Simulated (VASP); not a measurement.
## TePt: pressure against volume scale, fitted and tested on a withheld row

The database entry behind the starting cell differs from later determinations by our own check (c about 0.8 % long), so it need not match the best structure at ambient conditions.

System: TePt, 2 Te and 2 Pt in the cell, space group R-3m. From the study “TePt: structure and properties in VASP”.

Method: PBEsol; plane waves and PAW (Te, Pt) (VASP 6.6.1). Settings shared by all rows: PAW datasets (Te, Pt), PAW release PBE 64, 7×7×7 k-mesh, ENCUT 400 eV, ISMEAR 0, SIGMA 0.05 eV. Spin-orbit coupling is left out, and with elements this heavy it would split and shift bands near the Fermi level. The k-sampling is coarse for a metal, so the Fermi level, pressures and the shape of the cell carry errors. Modes at Γ alone can't show that the crystal is stable at other wave vectors. The bonds form layers, and without a dispersion term the spacing between them, and what depends on it, is unreliable. No search among competing phases was made, and a listed structure need not be the one stable at ambient conditions. All values are for a static lattice at zero temperature.

Results; the value marked ? is withheld:

```tsv
volume scale	pressure (GPa)
0.94	9.74
0.96	?
0.98	2.87
1	0.02
1.02	-2.47
1.04	-4.69
1.06	-6.65
```

Q: Fit the rows given and predict the pressure at volume scale = 0.96.

**Law.** The bulk modulus is B = −dP/d ln V, and it changes with volume, so the pressure is fitted as a parabola in u = ln(V/1). In symbols, P = c0 + c1 u + c2 u², with pressure in GPa.

**Fit.** Least squares on 6 rows gives c0 = 0.031602, c1 = -134.847 and c2 = 353.352.

```tsv
volume scale	u	computed	fit	computed − fit
0.94	-0.061875	9.74	9.728	0.012
0.98	-0.020203	2.87	2.900	-0.030
1	0	0.02	0.032	-0.012
1.02	0.019803	-2.47	-2.500	0.030
1.04	0.039221	-4.69	-4.714	0.024
1.06	0.058269	-6.65	-6.626	-0.024
```

At V = 1, where u = 0, the slope gives B = −dP/d ln V = 135 GPa. The fit crosses zero pressure at u = 2.3e-4, V = 1.

Shape and fractional positions are held, so this modulus can lie above that of a cell free to relax.

**Prediction.** At volume scale = 0.96, u = -0.040822, so the law predicts 6.125 GPa. The computed value is 6.10 GPa, 0.025 below the prediction (0.4 % of it). The row lies between fitted rows, so this is an interpolation. The miss is about equal to the rms residual of the fit, 0.023.

Measured cost of this study's runs, whether or not they are used above (VASP, SCF, PBEsol, TePt, 4 atoms, k-mesh 7×7×7, cutoff 400 eV): 7 runs, 14 to 15 s each, on 4 MPI ranks of Intel Xeon 6975P-C (Granite Rapids), shared host.

[Lines on the potential files, build, host, timing and source positions are cut from VASP's logs without a mark.]

[Logs are printed without paths, hosts, clocks, repeated set-up lines and the standing remarks that a program may print on its own settings, such as how far it seeks lower states.]

[Hosts, paths, dates, database ids (printed as entryN), source tags and the programs' standing remarks are cut or masked in the printed files.]

[A measured line is paired with the nearest computed mode of its activity, which favours agreement.]

[In band tables of VASP the shares of atoms and orbitals are scaled to a sum of 1 inside the atoms' spheres.]
